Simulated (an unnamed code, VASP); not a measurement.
# SnS2 (Berndtite-2T): VASP beside the unnamed code, part 2 of 2

One calculation is typed for both programs; each brings its own data sets and cutoff. How far apart do they land?

VASP 6.6.1 and the unnamed code.

So far: The starting structure; the unnamed code: G0W0 gap, PBE.

The database entry behind the starting cell differs from later determinations by our own check (c about 0.5 % short), so it need not match the best structure at ambient conditions.

## (3) VASP: G0W0 gap, PBE

Level of this step: G0W0 on PBE; plane waves and PAW (Sn_d_GW, S_GW) (VASP).

The same cell, functional and mesh now go to VASP, with its own data sets and cutoff.

Lines of VASP's logs that name or quote its potential files are left out.

INCAR

```
SYSTEM = SnS2
PREC = Accurate
ENCUT = 300
ISMEAR = 0
SIGMA = 0.01
LREAL = .FALSE.
GGA = PE
NBANDS = 288
ALGO = EVGW0
NELMGW = 1
ENCUTGW = 150
NOMEGA = 48
PRECFOCK = Fast
NBANDSGW = 24
LWAVE = .FALSE.
LCHARG = .FALSE.
```

POSCAR

```
SnS2
1.0
    3.6750320463      0.0000000000      0.0000000000
   -1.8375160232      3.1826711119      0.0000000000
    0.0000000000      0.0000000000      5.9261027886
Sn S
1 2
Direct
    0.0000000000      0.0000000000      0.0000000000
    0.6666666667      0.3333333333      0.7463795953
    0.3333333333      0.6666666667      0.2536204047
```

KPOINTS

```
Automatic mesh
0
Gamma
6 6 4
0 0 0
```

PAW data sets: Sn_d_GW and S_GW (PBE family, release 64).

Started as:

```sh
> mpirun -np 8 vasp_std
```

Numbers of over 12 decimals in the logs are rounded to 6 here.

Log:

```text
[banner, memory and clock lines left out]
running    8 mpi-ranks, on    1 nodes
 distrk:  each k-point on    8 cores,    1 groups
 distr:  one band on    1 cores,    8 groups

 POSCAR found type information on POSCAR SnS
 POSCAR found :  2 types and       3 ions
|                                                                             |
|           W    W    AA    RRRRR   N    N  II  N    N   GGGG   !!!           |
|           W    W   A  A   R    R  NN   N  II  NN   N  G    G  !!!           |
|           W    W  A    A  R    R  N N  N  II  N N  N  G       !!!           |
|           W WW W  AAAAAA  RRRRR   N  N N  II  N  N N  G  GGG   !            |
|           WW  WW  A    A  R   R   N   NN  II  N   NN  G    G                |
|           W    W  A    A  R    R  N    N  II  N    N   GGGG   !!!           |
|                                                                             |
|     For optimal performance we recommend to set                             |
|       NCORE = 2 up to number-of-cores-per-socket                            |
|     NCORE specifies how many cores store one orbital (NPAR=cpu/NCORE).      |
|     This setting can greatly improve the performance of VASP for DFT.       |
|     The default, NCORE=1 might be grossly inefficient on modern             |
|     multi-core architectures or massively parallel machines. Do your        |
|     Unfortunately you need to use the default for GW and RPA                |
|     calculations (for HF NCORE is supported but not extensively tested      |
|     yet).                                                                   |
|                                                                             |

|                                                                             |
|           W    W    AA    RRRRR   N    N  II  N    N   GGGG   !!!           |
|           W    W   A  A   R    R  NN   N  II  NN   N  G    G  !!!           |
|           W    W  A    A  R    R  N N  N  II  N N  N  G       !!!           |
|           W WW W  AAAAAA  RRRRR   N  N N  II  N  N N  G  GGG   !            |
|           WW  WW  A    A  R   R   N   NN  II  N   NN  G    G                |
|           W    W  A    A  R    R  N    N  II  N    N   GGGG   !!!           |
|                                                                             |
|     The default for ENCUTGWSOFT is different in this version of VASP.       |
|     please manually set ENCUTGWSOFT =150 in the INCAR file.                 |
|                                                                             |

 LDA part: xc-table for (Slater+PW92), standard interpolation
 found WAVECAR, reading the header
 POSCAR, INCAR and KPOINTS ok, starting setup
 FFT: planning ... GRIDC
 FFT: planning ... GRID_SOFT
 FFT: planning ... GRID
 reading WAVECAR
 the WAVECAR file was read successfully
 initial charge from wavefunction

 The Fermi energy was updated, please check that it is located mid-gap
 values below the HOMO (VB) or above the LUMO (CB) will cause erroneous energies
 E-fermi :   4.2385

 calculate exact exchange contribution
 the WAVEDER file was read successfully
energies w=
    0.000    0.000    0.608    0.000    1.214    0.000    1.815    0.000
    2.409    0.000    2.994    0.000    3.570    0.000    4.136    0.000
    4.690    0.000    5.235    0.000    5.770    0.000    6.297    0.000
    6.815    0.000    7.328    0.000    7.836    0.000    8.341    0.000
    8.846    0.000    9.351    0.000    9.860    0.000   10.374    0.000
   10.897    0.000   11.431    0.000   11.979    0.000   12.545    0.000
   13.133    0.000   13.747    0.000   14.393    0.000   15.076    0.000
   15.804    0.000   16.586    0.000   17.431    0.000   18.354    0.000
   19.370    0.000   20.498    0.000   21.766    0.000   23.205    0.000
   24.860    0.000   26.791    0.000   29.078    0.000   31.838    0.000
   35.241    0.000   39.546    0.000   45.168    0.000   52.818    0.000
   63.819    0.000   80.950    0.000  111.203    0.000  178.666    0.000
 responsefunction array rank=     304
 LDA part: xc-table for (Slater+PW92), standard interpolation

 allocating   6 responsefunctions rank=   304
 shmem allocating  48 responsefunctions rank=   304
 response function shared by NCSHMEM nodes    1
 Doing            6  frequencies on each core in blocks of           48
NQ=   1    0.0000    0.0000    0.0000,
|.........|.........|.........|.........|.........|.........|.........|.........
 performed       1361000 updates of chi_q(r,r)
 total number of BLAS operations        897.08 Gflops
NQ=   2    0.1667    0.0000    0.0000,
|.........|.........|.........|.........|.........|.........|.........|.........
 performed       3966000 updates of chi_q(r,r)
 total number of BLAS operations       2614.00 Gflops
NQ=   3    0.3333    0.0000    0.0000,
|.........|.........|.........|.........|.........|.........|.........|.........
 performed       6571000 updates of chi_q(r,r)
 total number of BLAS operations       4342.91 Gflops
NQ=   4    0.5000    0.0000    0.0000,
|.........|.........|.........|.........|.........|.........|.........|.........
 performed       8443000 updates of chi_q(r,r)
 total number of BLAS operations       5602.98 Gflops
NQ=   5    0.1667    0.1667    0.0000,
|.........|.........|.........|.........|.........|.........|.........|.........
 performed      11048000 updates of chi_q(r,r)
 total number of BLAS operations       7237.17 Gflops
NQ=   6    0.3333    0.1667    0.0000,
|.........|.........|.........|.........|.........|.........|.........|.........
 performed      14068000 updates of chi_q(r,r)
 total number of BLAS operations       9255.21 Gflops
NQ=   7    0.3333    0.3333    0.0000,
|.........|.........|.........|.........|.........|.........|.........|.........
 performed      15705000 updates of chi_q(r,r)
 total number of BLAS operations      10342.01 Gflops
NQ=   8    0.0000    0.0000    0.2500,
|.........|.........|.........|.........|.........|.........|.........|.........
 performed      17342000 updates of chi_q(r,r)
 total number of BLAS operations      11521.27 Gflops
NQ=   9    0.1667    0.0000    0.2500,
|.........|.........|.........|.........|.........|.........|.........|.........
 performed      19947000 updates of chi_q(r,r)
 total number of BLAS operations      13310.73 Gflops
NQ=  10    0.0000    0.1667    0.2500,
|.........|.........|.........|.........|.........|.........|.........|.........
 performed      22524000 updates of chi_q(r,r)
 total number of BLAS operations      15081.20 Gflops
NQ=  11    0.3333    0.0000    0.2500,
|.........|.........|.........|.........|.........|.........|.........|.........
 performed      25129000 updates of chi_q(r,r)
 total number of BLAS operations      16798.12 Gflops
NQ=  12    0.0000    0.3333    0.2500,
|.........|.........|.........|.........|.........|.........|.........|.........
 performed      27706000 updates of chi_q(r,r)
 total number of BLAS operations      18496.83 Gflops
NQ=  13    0.5000    0.0000    0.2500,
|.........|.........|.........|.........|.........|.........|.........|.........
 performed      30311000 updates of chi_q(r,r)
 total number of BLAS operations      20249.83 Gflops
NQ=  14    0.1667    0.1667    0.2500,
|.........|.........|.........|.........|.........|.........|.........|.........
 performed      33331000 updates of chi_q(r,r)
 total number of BLAS operations      22267.87 Gflops
NQ=  15    0.3333    0.1667    0.2500,
|.........|.........|.........|.........|.........|.........|.........|.........
 performed      36351000 updates of chi_q(r,r)
 total number of BLAS operations      24299.90 Gflops
NQ=  16   -0.1667    0.5000    0.2500,
|.........|.........|.........|.........|.........|.........|.........|.........
 performed      39371000 updates of chi_q(r,r)
 total number of BLAS operations      26331.93 Gflops
NQ=  17    0.3333    0.3333    0.2500,
|.........|.........|.........|.........|.........|.........|.........|.........
 performed      41174000 updates of chi_q(r,r)
 total number of BLAS operations      27479.45 Gflops
NQ=  18    0.0000    0.0000    0.5000,
|.........|.........|.........|.........|.........|.........|.........|.........
 performed      42535000 updates of chi_q(r,r)
 total number of BLAS operations      28459.65 Gflops
NQ=  19    0.1667    0.0000    0.5000,
|.........|.........|.........|.........|.........|.........|.........|.........
 performed      45140000 updates of chi_q(r,r)
 total number of BLAS operations      30310.70 Gflops
NQ=  20    0.3333    0.0000    0.5000,
|.........|.........|.........|.........|.........|.........|.........|.........
 performed      47745000 updates of chi_q(r,r)
 total number of BLAS operations      31968.32 Gflops
NQ=  21    0.5000    0.0000    0.5000,
|.........|.........|.........|.........|.........|.........|.........|.........
 performed      49617000 updates of chi_q(r,r)
 total number of BLAS operations      33211.07 Gflops
NQ=  22    0.1667    0.1667    0.5000,
|.........|.........|.........|.........|.........|.........|.........|.........
 performed      52222000 updates of chi_q(r,r)
 total number of BLAS operations      34988.33 Gflops
NQ=  23    0.3333    0.1667    0.5000,
|.........|.........|.........|.........|.........|.........|.........|.........
 performed      55242000 updates of chi_q(r,r)
 total number of BLAS operations      36964.69 Gflops
NQ=  24    0.3333    0.3333    0.5000,
|.........|.........|.........|.........|.........|.........|.........|.........
 performed      56879000 updates of chi_q(r,r)
 total number of BLAS operations      38051.49 Gflops
 resolving degeneracies of screened two electron integrals

 calculate QP shifts <psi_nk| G(iteration)W_0 |psi_nk>: iteration 1
 entering main loop
```

From OUTCAR (step 3):

```text
ion  position               nearest neighbor table
   1  0.000  0.000  0.000-   2 2.60   3 2.60   2 2.60   3 2.60   2 2.60   3 2.60
   2  0.667  0.333  0.746-   1 2.60   1 2.60   1 2.60
   3  0.333  0.667  0.254-   1 2.60   1 2.60   1 2.60

  LATTYP: Found a hexagonal cell.
 ALAT       =     3.6750320463
 C/A-ratio  =     1.6125309151

 Subroutine GETGRP returns: Found 12 space group operations
 (whereof 12 operations were pure point group operations)

The static configuration has the point symmetry D_3d.

 Found     24 irreducible k-points:

   k-points           NKPTS =     24   k-points in BZ     NKDIM =    144   number of bands    NBANDS=    288

   dimension x,y,z NGX =    24 NGY =   24 NGZ =   36
   dimension x,y,z NGXF=    48 NGYF=   48 NGZF=   72

   ENCUT  =  300.0 eV  22.05 Ry    4.70 a.u.   5.19  5.19  8.37*2*pi/ulx,y,z

   NELECT =      26.0000    total number of electrons

  energy-cutoff  :      300.00
  volume of cell :       69.31
      direct lattice vectors                 reciprocal lattice vectors
     3.675032046  0.000000000  0.000000000     0.272106471  0.157100744  0.000000000
    -1.837516023  3.182671112  0.000000000     0.000000000  0.314201488  0.000000000
     0.000000000  0.000000000  5.926102789     0.000000000  0.000000000  0.168744964

 k-points in reciprocal lattice and weights: Automatic mesh
   0.00000000  0.00000000  0.00000000       0.007
   0.16666667  0.00000000  0.00000000       0.042
   0.33333333  0.00000000  0.00000000       0.042
   0.50000000  0.00000000  0.00000000       0.021
   0.16666667  0.16666667  0.00000000       0.042
   0.33333333  0.16666667  0.00000000       0.083
   0.33333333  0.33333333  0.00000000       0.014
   0.00000000  0.00000000  0.25000000       0.014
   0.16666667  0.00000000  0.25000000       0.042
[...]
0.33333333  0.16666667  0.50000000       0.083
   0.33333333  0.33333333  0.50000000       0.014

 E-fermi :   4.2385

 QP shifts <psi_nk| G(iteration)W_0 |psi_nk>: iteration 1
 for sc-GW calculations column KS-energies equals QP-energies in previous step
 and V_xc(KS)=  KS-energies - (<T + V_ion + V_H > + <T+V_H+V_ion>^1  + <V_x>^1)
 k-point   1 :       0.0000    0.0000    0.0000
  band No.  KS-energies  QP-energies   sigma(KS)   V_xc(KS)     V^pw_x(r,r')   Z            occupation Imag(sigma)
    ...
     10       2.9920       2.4013     -14.0447     -13.2357     -15.7900       0.7302       2.0000       0.1090
     11       3.2342       2.6941     -14.0610     -13.3149     -15.7127       0.7239       2.0000       0.1069
     12       3.2342       2.6941     -14.0610     -13.3149     -15.7127       0.7239       2.0000       0.1069
     13       3.5463       2.9384     -14.2465     -13.4104     -16.0439       0.7271       2.0000       0.1059
     14       5.3041       5.5182     -11.9068     -12.1842      -8.5003       0.7720       0.0000      -0.0330
     15       7.2324       7.4259     -10.0861     -10.3330      -5.9677       0.7835       0.0000      -0.0742
     16       8.9586       9.3204     -10.9101     -11.3816      -6.2610       0.7674       0.0000      -0.1254
     17       8.9586       9.3204     -10.9101     -11.3816      -6.2610       0.7674       0.0000      -0.1254
    ...

 k-point   2 :       0.1667    0.0000    0.0000
  band No.  KS-energies  QP-energies   sigma(KS)   V_xc(KS)     V^pw_x(r,r')   Z            occupation Imag(sigma)
    ...
     10       2.2179       1.6280     -13.3986     -12.5797     -15.3067       0.7204       2.0000       0.1402
     11       2.2579       1.6592     -13.6450     -12.8138     -15.6194       0.7203       2.0000       0.1370
     12       3.4610       2.9134     -14.2127     -13.4608     -15.7971       0.7283       2.0000       0.0996
     13       3.5220       2.9171     -14.1787     -13.3463     -15.9618       0.7267       2.0000       0.1052
     14       6.2646       6.5634     -12.6256     -13.0252      -8.9895       0.7478       0.0000      -0.0529
     15       7.9948       8.2254     -10.3312     -10.6271      -6.0466       0.7792       0.0000      -0.0869
     16       8.9461       9.2421     -10.9143     -11.3003      -6.4104       0.7669       0.0000      -0.1234
     17       9.3812       9.7672     -11.1130     -11.6197      -6.3426       0.7617       0.0000      -0.1451
    ...

 k-point   3 :       0.3333    0.0000    0.0000
  band No.  KS-energies  QP-energies   sigma(KS)   V_xc(KS)     V^pw_x(r,r')   Z            occupation Imag(sigma)
    ...
     10       0.9309       0.2651     -12.7907     -11.8560     -15.4395       0.7124       2.0000       0.2529
     11       1.4682       0.8519     -13.3372     -12.4759     -15.5892       0.7156       2.0000       0.1828
     12       3.0831       2.4709     -13.7003     -12.8511     -15.5599       0.7209       2.0000       0.1143
     13       3.3746       2.8141     -14.1506     -13.3798     -15.7700       0.7273       2.0000       0.1018
     14       5.6073       5.8559     -11.8453     -12.1733      -8.3371       0.7580       0.0000      -0.0468
     15       8.1595       8.4011     -10.4432     -10.7548      -6.1500       0.7750       0.0000      -0.0920
     16       9.6087       9.9885     -11.0113     -11.5156      -6.2525       0.7532       0.0000      -0.1564
     17       9.8410      10.0182      -9.5672      -9.7975      -5.1058       0.7696       0.0000      -0.1255
    ...

 k-point   4 :       0.5000    0.0000    0.0000
  band No.  KS-energies  QP-energies   sigma(KS)   V_xc(KS)     V^pw_x(r,r')   Z            occupation Imag(sigma)
    ...
     10       0.8665       0.1992     -12.8026     -11.8616     -15.5767       0.7091       2.0000       0.2704
     11       1.1616       0.5371     -13.2351     -12.3633     -15.5944       0.7164       2.0000       0.2063
     12       2.5113       1.8979     -13.0322     -12.1771     -14.9768       0.7174       2.0000       0.1341
     13       3.2946       2.7275     -14.1089     -13.3274     -15.7572       0.7258       2.0000       0.1039
     14       5.2257       5.4244     -11.9039     -12.1660      -8.6315       0.7578       0.0000      -0.0392
     15       7.9711       8.1924     -10.1848     -10.4687      -5.9522       0.7794       0.0000      -0.0888
     16       9.4638       9.5979      -9.2753      -9.4478      -4.9773       0.7770       0.0000      -0.1096
     17       9.5191       9.8877     -10.8534     -11.3402      -6.1728       0.7571       0.0000      -0.1519
    ...

[... 4 further parts left out ...]
```

## (4) Differences

Known differences besides the PAW data sets themselves: the two programs' PAW sets differ in cores and partial waves, which matters most in GW; the cutoff is 420 eV in the unnamed code and 300 eV in VASP; VASP leaves aspherical gradient terms in its spheres out (LASPH is not set), the unnamed code keeps them; the unnamed code integrates over frequency by contour deformation, VASP on a grid of NOMEGA points. Total energies have different zeros and are not compared.

Compared:

| quantity | unnamed code | VASP | difference |
| --- | --- | --- | --- |
| G0W0 gap on the mesh (eV) | 2.16 | 2.20 | -0.04 |
| PBE gap under it (eV) | 1.39 | 1.38 | +0.01 |

## (5) Outcome

- difference in G0W0 gap on the mesh (G0W0 gap, PBE): -0.040 eV

**Reading.** The difference in G0W0 gap on the mesh is -0.040 eV (G0W0 gap, PBE), within the 0.15 eV picked in this series as the mark of a large difference. Differences of this kind measure data sets and numerical settings, not the functional's error against experiment.

[Lines on the potential files, build, host, timing and source positions are cut from VASP's logs without a mark.]

[Logs are printed without paths, hosts, clocks, repeated set-up lines and the standing remarks that a program may print on its own settings, such as how far it seeks lower states.]

[Hosts, paths, dates, database ids (printed as entryN), source tags and the programs' standing remarks are cut or masked in the printed files.]
